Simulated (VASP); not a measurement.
A run of VASP 6.6.1 is set up as follows.

INCAR

```
SYSTEM = In2Au
PREC     = Accurate       ! precision mode
ENCUT    = 520            ! plane-wave cutoff, eV
EDIFF    = 1E-6           ! SCF threshold, eV
ISMEAR   = 0              ! smearing method
SIGMA    = 0.1            ! smearing width, eV
LREAL    = .False.        ! projectors in reciprocal space
LASPH    = .True.         ! aspherical terms in the spheres
NELM     = 100            ! most SCF steps
ALGO     = Normal         ! electronic algorithm
ISIF     = 2              ! what is computed and relaxed
LWAVE    = .False.        ! write WAVECAR
LCHARG   = .False.        ! write CHGCAR
MAGMOM   = 0 0 0 0 0 0 0 0 0 ! initial moments
LORBIT   = 11             ! projections on sites
LSORBIT  = .True.         ! spin-orbit coupling
GGA_COMPAT= .False.      
LMAXMIX  = 4              ! l up to which the mixer works
GGA      = PS             ! functional
NBANDS   = 50             ! bands
```

The input KPOINTS:

```
regular mesh
0
Gamma
  12 12 12
  0 0 0
```

Contents of POSCAR:

```
In2Au
1.0
    0.0000000000      3.2694700000      3.2694700000
    3.2694700000      0.0000000000      3.2694700000
    3.2694700000      3.2694700000      0.0000000000
In Au
2 1
Direct
    0.7500000000      0.7500000000      0.7500000000
    0.2500000000      0.2500000000      0.2500000000
    0.0000000000      0.0000000000      0.0000000000
```

Potentials or basis: VASP PAW PBE potentials, release 64 (In_d, Au).

Run with:

```bash
$ cat potpaw_PBE.64/In_d/POTCAR potpaw_PBE.64/Au/POTCAR > POTCAR
$ mpirun -np 1 vasp_ncl > vasp.out
```

(1) Predict the pressure.

(2) Estimate the net moment.

Results:

(1) -0.6 GPa.

(2) 0.00 μB per cell.

Caveat: the PAW data sets were made with another functional, which shifts forces and pressure a little.

Cost: the PBEsol single point with spin-orbit coupling behind this (3 atoms in its input) took 6.6 min (wall time) on one MPI rank of Intel Xeon Platinum 8488C (Sapphire Rapids). The host was shared with other jobs.
